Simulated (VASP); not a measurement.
# V2Cr2Fe (Fmm2) in VASP: single point with PBEsol

Aim: the single point of V2Cr2Fe with PBEsol.

Program: VASP 6.6.1. These are calculated values, not measurements. Logs are shortened: lines on timing, memory, paths and dates and some standing lists are left out, and cuts for length are marked.

## (1) The cell of the first run

Symmetry: Fmm2, No. 42, orthorhombic system. Conventional cell: a = 2.921 Å, b = 4.093 Å, c = 20.477 Å, α = 90.00°, β = 90.00°, γ = 90.00°. Within 3.3 Å of V (site symmetry mm2) lie 10 V at 2.51 to 2.99 Å and 4 Cr at 2.54 to 2.91 Å. V (site symmetry mm2) has 4 Fe at 2.51 to 2.89 Å and 10 V at 2.51 to 2.99 Å within 3.3 Å. Cr (site symmetry mm2) has 10 Cr at 2.45 to 2.92 Å and 4 Fe at 2.46 to 2.84 Å within 3.2 Å. Cr (site symmetry mm2) has 10 Cr at 2.45 to 2.92 Å and 4 V at 2.54 to 2.91 Å within 3.2 Å. Fe (site symmetry mm2) has 4 Cr at 2.46 to 2.84 Å and 4 V at 2.51 to 2.89 Å and 6 Fe at 2.51 to 2.92 Å within 3.2 Å.

## (2) Single point, PBEsol, collinear spin, ferromagnetic start

File INCAR:

```
  ALGO = Normal
  EDIFF = 1E-6
  ENCUT = 520
  GGA = PS
  ISIF = 2
  ISMEAR = 0
  ISPIN = 2
  LASPH = True
  LCHARG = True
  LELF = True
  LMAXMIX = 4
  LORBIT = 11
  LREAL = False
  LVHAR = True
  LWAVE = False
  MAGMOM = 0 0 0 0 4
  NBANDS = 41
  NELM = 150
  PREC = Accurate
  SIGMA = 0.1
```

File KPOINTS:

```
k-points
0
Gamma
  8 8 8
```

File POSCAR:

```
V2Cr2Fe
1.0
    0.0000000000      2.0463510000     10.2384320000
    1.4604600000      0.0000000000     10.2384320000
    1.4604600000      2.0463510000      0.0000000000
V Cr Fe
2 2 1
Direct
    0.2028610000      0.2028610000      0.7971390000
    0.5963390000      0.5963390000      0.4036610000
    0.4001450000      0.4001450000      0.5998550000
    0.8040810000      0.8040810000      0.1959190000
    0.9965740000      0.9965740000      0.0034260000
```

Potentials or basis: VASP PAW PBE potentials, release 64 (V_sv, Cr_pv, Fe).

Command:

```bash
$ cat potpaw_PBE.64/V_sv/POTCAR potpaw_PBE.64/Cr_pv/POTCAR potpaw_PBE.64/Fe/POTCAR > POTCAR
$ mpirun -np 1 vasp_std > vasp.out
```

OUTCAR:

```text
EDIFF = 1E-6
   ENCUT = 520
   GGA = PS
   ISIF = 2
   ISMEAR = 0
   ISPIN = 2
   LASPH = True
   LORBIT = 11
   LREAL = False
   NELM = 150
   PREC = Accurate

 ion  position               nearest neighbor table
   1  0.203  0.203  0.797-   4 2.54   4 2.54   2 2.63   2 2.63   4 2.91   4 2.91
   2  0.596  0.596  0.404-   5 2.51   5 2.51   1 2.63   1 2.63   5 2.89   5 2.89
   3  0.400  0.400  0.600-   4 2.45   4 2.45   5 2.46   5 2.46   4 2.84   4 2.84   5 2.84   5 2.84

   4  0.804  0.804  0.196-   3 2.45   3 2.45   1 2.54   1 2.54   3 2.84   3 2.84   1 2.91   1 2.91

   5  0.997  0.997  0.003-   3 2.46   3 2.46   2 2.51   2 2.51   3 2.84   3 2.84   2 2.89   2 2.89

  LATTYP: Found a face centered orthorhombic cell.
 ALAT       =     2.9209200000
 B/A-ratio  =     1.4011688098
 C/A-ratio  =     7.0104158964

  Lattice vectors:

 A1 = (   0.0000000000,   2.0463510000,  10.2384320000)
 A2 = (   1.4604600000,   0.0000000000,  10.2384320000)
 A3 = (   1.4604600000,   2.0463510000,   0.0000000000)

Analysis of symmetry for initial positions (statically):
=====================================================================
 Subroutine PRICEL returns:
 Original cell was already a primitive cell.

 Routine SETGRP: Setting up the symmetry group for a
 face centered orthorhombic supercell.

 Subroutine GETGRP returns: Found  4 space group operations
 (whereof  4 operations were pure point group operations)
 out of a pool of  8 trial point group operations.

The static configuration has the point symmetry C_2v.

Analysis of symmetry for dynamics (positions and initial velocities):
=====================================================================
 Subroutine PRICEL returns:
 Original cell was already a primitive cell.

 Routine SETGRP: Setting up the symmetry group for a
 face centered orthorhombic supercell.

 Subroutine GETGRP returns: Found  4 space group operations
 (whereof  4 operations were pure point group operations)
 out of a pool of  8 trial point group operations.

The dynamic configuration has the point symmetry C_2v.

Analysis of structural, dynamic, and magnetic symmetry:
=====================================================================
 Subroutine PRICEL returns:
 Original cell was already a primitive cell.

 Routine SETGRP: Setting up the symmetry group for a
 face centered orthorhombic supercell.

 Subroutine GETGRP returns: Found  4 space group operations
 (whereof  4 operations were pure point group operations)
 out of a pool of  8 trial point group operations.

The overall configuration has the point symmetry C_2v.

 Subroutine INISYM returns: Found  4 space group operations
 (whereof  4 operations are pure point group operations),
 and found     1 'primitive' translations

----------------------------------------------------------------------------------------

                                     Primitive cell

  volume of cell :      61.1974

  direct lattice vectors                    reciprocal lattice vectors
     0.000000000  2.046351000 10.238432000    -0.342357887  0.244337360  0.048835603
     1.460460000  0.000000000 10.238432000     0.342357887 -0.244337360  0.048835603
     1.460460000  2.046351000  0.000000000     0.342357887  0.244337360 -0.048835603

  length of vectors
    10.440931100 10.342071032  2.514059631     0.423431912  0.423431912  0.423431912

  position of ions in fractional coordinates (direct lattice)
     0.202861000  0.202861000  0.797139000
     0.596339000  0.596339000  0.403661000
     0.400145000  0.400145000  0.599855000
     0.804081000  0.804081000  0.195919000
     0.996574000  0.996574000  0.003426000

  ion indices of the primitive-cell ions
   primitive index   ion index
                 1           1
                 2           2
                 3           3
                 4           4
                 5           5

----------------------------------------------------------------------------------------

 KPOINTS: k-points

Automatic generation of k-mesh.
 Grid dimensions read from file:
 generate k-points for:    8    8    8

 Generating k-lattice:

  Cartesian coordinates                     Fractional coordinates (reciprocal lattice)
    -0.042794736  0.030542170  0.006104450     0.125000000  0.000000000 -0.000000000
     0.042794736 -0.030542170  0.006104450     0.000000000  0.125000000  0.000000000
     0.042794736  0.030542170 -0.006104450    -0.000000000  0.000000000  0.125000000

  Length of vectors
     0.052928989  0.052928989  0.052928989

  Shift w.r.t. Gamma in fractional coordinates (k-lattice)
     0.000000000  0.000000000  0.000000000

 Subroutine IBZKPT returns following result:
 ===========================================

 Found     95 irreducible k-points:

 Following reciprocal coordinates:
            Coordinates               Weight
  0.000000  0.000000  0.000000      1.000000
  0.125000  0.000000 -0.000000      8.000000
  0.250000  0.000000 -0.000000      8.000000
  0.375000  0.000000 -0.000000      8.000000
  0.500000  0.000000 -0.000000      4.000000
  0.125000  0.125000  0.000000      2.000000
[... 16 lines left out ...]
  0.250000  0.000000  0.125000      8.000000
  0.375000  0.000000  0.125000      8.000000
 [... further k-points ...]
   k-points           NKPTS =     95   k-points in BZ     NKDIM =     95   number of bands    NBANDS=     41
   number of dos      NEDOS =    301   number of ions     NIONS =      5
   total plane-waves  NPLWV = 128000
   dimension x,y,z NGX =    80 NGY =   80 NGZ =   20
   dimension x,y,z NGXF=   160 NGYF=  160 NGZF=   40
   ions per type =               2   2   1
   NGX,Y,Z   is equivalent  to a cutoff of  12.74, 12.86, 13.23 a.u.
   NGXF,Y,Z  is equivalent  to a cutoff of  25.48, 25.72, 26.45 a.u.
 SYSTEM =  unknown system
   PREC   = accura    normal or accurate (medium, high low for compatibility)
   ISTART =      0    job   : 0-new  1-cont  2-samecut
   ICHARG =      2    charge: 1-file 2-atom 10-const
   ISPIN  =      2    spin polarized calculation?
   LNONCOLLINEAR =      F non collinear calculations
   LSORBIT =      F    spin-orbit coupling
   LASPH  =      T    aspherical Exc in radial PAW
   ENCUT  =  520.0 eV  38.22 Ry    6.18 a.u.  19.41 19.23  4.67*2*pi/ulx,y,z
   NELM   =    150;   NELMIN=  2; NELMDL= -5     # of ELM steps
   EDIFF  = 0.1E-05   stopping-criterion for ELM
   LREAL  =      F    real-space projection
   EDIFFG = 0.1E-04   stopping-criterion for IOM
   NSW    =      0    number of steps for IOM
   IBRION =     -1    ionic relax: 0-MD 1-quasi-New 2-CG
   NFREE  =      0    steps in history (QN), initial steepest desc. (CG)
   ISIF   =      2    stress and relaxation
   ISYM   =      2    0-nonsym 1-usesym 2-fastsym
   POTIM  = 0.5000    time-step for ionic-motion
   TEBEG  =    0.0;   TEEND  =   0.0 temperature during run
   PSTRESS=    0.0 pullay stress
   NELECT =      58.0000    total number of electrons
   NUPDOWN=      -1.0000    fix difference up-down
   EMIN   =  10.00;   EMAX   =-10.00  energy-range for DOS
   EFERMI =   0.00;   METHOD = LEGACY
   ISMEAR =     0;   SIGMA  =   0.10  broadening in eV -4-tet -1-fermi 0-gaus
   EFERMI_NEDOS =   21; number of points for ismear=-14 and -15
   IALGO  =     38    algorithm
   IMIX   =      4    mixing-type and parameters
     AMIX     =   0.40;   BMIX     =  1.00
     AMIX_MAG =   1.60;   BMIX_MAG =  1.00
  volume/ion in A,a.u.               =      12.24        82.60
  Fermi-wavevector in a.u.,A,eV,Ry     =   1.608075  3.038822 35.183395  2.585907
  Thomas-Fermi vector in A             =   2.704003
   LORBIT       =     11    0 simple, 1 ext, 2 COOP (PROOUT), +10 PAW based schemes
   GGA     = PS    functional components
   LHFCALC =     F    Hartree Fock is set to
   AEXX    =    0.0000 exact exchange contribution
   IVDW    =     0    specifies the selected vdW correction
   LEPSILON=     F    determine dielectric tensor
   LRPA    =     F    only Hartree local field effects (RPA)
 spin polarized calculation
 Gauss-broadening in eV      SIGMA  =   0.10
  energy-cutoff  :      520.00
  volume of cell :       61.20
 maximum number of plane-waves:      1678
 NGX is ok and might be reduce to    80
   NGX = 39   NGY = 39   NGZ =  9

 number of electron      57.9999989 magnetization       1.5365663

 Free energy of the ion-electron system (eV)
  ---------------------------------------------------
  ext. energy  EPLUGINS =         0.00000000
  ---------------------------------------------------
  free energy    TOTEN  =       -48.74297176 eV

  energy without entropy =      -48.72137784  energy(sigma->0) =      -48.73217480

 E-fermi :   9.3430     XC(G=0): -13.4146

 val. band max:        9.3357411796   @ k =  -0.3750   0.0000   0.1250
 cond. band min:       9.3500361460   @ k =  -0.3750   0.5000   0.1250
 fundamental gap:      0.0142949664
 Fermi energy:         9.3429749173

 spin component 1

 k-point     1 :       0.0000    0.0000    0.0000
  band No.  band energies     occupation
      1     -54.1705      1.00000
      2     -54.0644      1.00000
      3     -33.7510      1.00000
      4     -33.3714      1.00000
      5     -33.2547      1.00000
      6     -33.1976      1.00000
[... 1045 lines left out ...]
     40      11.9609      0.00000
     41      12.6254      0.00000

 [... further k-points ...]

 spin component 2

 k-point     1 :       0.0000    0.0000    0.0000
  band No.  band energies     occupation
      1     -54.2604      1.00000
      2     -54.0815      1.00000
      3     -33.8264      1.00000
      4     -33.4060      1.00000
      5     -33.2483      1.00000
      6     -33.2476      1.00000
[... 1045 lines left out ...]
     40      12.0403      0.00000
     41      12.6053      0.00000

 [... further k-points ...]
[... 5 lines left out ...]
  --------------------------------------------------------------------------------------
  -------------------------------------------------------------------------------------
  Total       -4.0590617     -4.2799546     -3.7833794      0.0000000      0.0000000      0.0000000
  in kB     -106.2681181   -112.0511980    -99.0506284      0.0000000      0.0000000      0.0000000
  external PRESSURE =    -105.7899815 kB  Pullay stress =       0.0000000 kB

 VOLUME and BASIS-vectors are now :
 -----------------------------------------------------------------------------
  energy-cutoff  :      520.00
  volume of cell :       61.20
      direct lattice vectors                 reciprocal lattice vectors
     0.000000000  2.046351000 10.238432000    -0.342357887  0.244337360  0.048835603
     1.460460000  0.000000000 10.238432000     0.342357887 -0.244337360  0.048835603
     1.460460000  2.046351000  0.000000000     0.342357887  0.244337360 -0.048835603

 POSITION                                       TOTAL-FORCE (eV/Angst)
 -----------------------------------------------------------------------------------
      1.46046      2.04635      4.15396         0.000000      0.000000      0.099029
      1.46046      2.04635     12.21115         0.000000      0.000000     -0.118908
      1.46046      2.04635      8.19371         0.000000      0.000000      0.011193
      1.46046      2.04635     16.46506         0.000000      0.000000      0.131380
      1.46046      2.04635     20.40671         0.000000      0.000000     -0.122694
 -----------------------------------------------------------------------------------
    total drift:                               -0.000022     -0.000009      0.000491

  FREE ENERGIE OF THE ION-ELECTRON SYSTEM (eV)
  ---------------------------------------------------
  free  energy   TOTEN  =       -48.7429717558 eV

  energy  without entropy=      -48.7213778357  energy(sigma->0) =      -48.73217480

 total charge

# of ion       s       p       d       tot
------------------------------------------
    1        2.352   6.248   3.128  11.728
    2        2.348   6.237   3.121  11.706
    3        0.417   6.372   4.180  10.969
    4        0.422   6.380   4.197  10.999
    5        0.501   0.547   6.243   7.291
--------------------------------------------------
tot          6.040  25.783  20.870  52.692

 magnetization (x)

# of ion       s       p       d       tot
------------------------------------------
    1       -0.000  -0.001  -0.004  -0.005
    2       -0.005  -0.021  -0.106  -0.132
    3       -0.004  -0.017  -0.076  -0.097
    4       -0.001  -0.001   0.043   0.041
    5        0.004  -0.019   1.782   1.768
--------------------------------------------------
tot         -0.005  -0.059   1.640   1.576
```

Wall time 29 min (1 thread of Intel Xeon Platinum 8488C (Sapphire Rapids), shared host); peak memory 0.68 GiB.

Results:

| Property | Result |
| --- | --- |
| Free energy | -48.7430 eV |
| Pressure | -10.6 GPa |
| Largest force | 0.131 eV/Å |
| Net moment | 1.54 μB per cell |
| Site moments | V -0.01, -0.13; Cr -0.10, +0.04; Fe +1.77 μB |
| Valence electrons inside the program's atomic spheres | V 11.73, 11.71; Cr 10.97, 11.00; Fe 7.29 |

Forces in eV/Å, atoms in the order of the input:
```
V    0.000  0.000  0.099
V    0.000  0.000 -0.119
Cr   0.000  0.000  0.011
Cr   0.000  0.000  0.131
Fe   0.000  0.000 -0.123
```

Stress tensor (GPa, compression positive):
```
-10.63   0.00   0.00
  0.00 -11.21   0.00
  0.00   0.00  -9.91
```

Caveat: the cell stands under tension; the PAW data sets were made with another functional, which shifts forces and pressure a little.
